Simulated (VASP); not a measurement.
Here is a VASP 6.6.1 calculation.

The input INCAR:

```
  PREC = Accurate
  ENCUT = 520
  EDIFF = 1E-7
  ISMEAR = -1
  SIGMA = 0.05
  LREAL = False
  LASPH = True
  NELM = 100
  ALGO = Normal
  ISIF = 2
  LWAVE = False
  LCHARG = False
  LDIPOL = True
  IDIPOL = 3
  DIPOL = 0.5 0.5 0.500
  GGA = RE
  IBRION = 2
  NSW = 60
  EDIFFG = -0.01
```

The input KPOINTS:

```
regular mesh
0
Gamma
  8 8 1
```

POSCAR

```
Os4Ru3
1.0
    2.7270104592      0.0000000000      0.0000000000
   -1.3635052296      2.3616603341      0.0000000000
    0.0000000000      0.0000000000     27.9009601800
Os Ru
4 3
Selective dynamics
Direct
    0.6666666700      0.3333333400      0.2688079533  F F F
    0.6666666700      0.3333333400      0.4229359844  F F F
    0.6666666700      0.3333333400      0.5770640156  T T T
    0.6666666700      0.3333333400      0.7311920467  T T T
    0.3333333300      0.6666666600      0.3458719688  F F F
    0.3333333300      0.6666666600      0.5000000000  T T T
    0.3333333300      0.6666666600      0.6541280312  T T T
```

Potentials or basis: VASP PAW PBE potentials, release 64 (Os, Ru_pv).

The run is started by

```bash
$ cat potpaw_PBE.64/Os/POTCAR potpaw_PBE.64/Ru_pv/POTCAR > POTCAR
$ mpirun -np 1 vasp_std > vasp.out
```

(1) Predict the energy gained by relaxing.

(2) Predict the band gap on the k mesh.

Answers

(1) 4.9 meV/atom.

(2) none (metal or under the smearing width).

Timing: the revPBE relaxation behind this (7 atoms in its input) took 19 min (wall time) on one MPI rank of Intel Xeon Platinum 8488C (Sapphire Rapids). The host was shared with other jobs, which can slow a run.
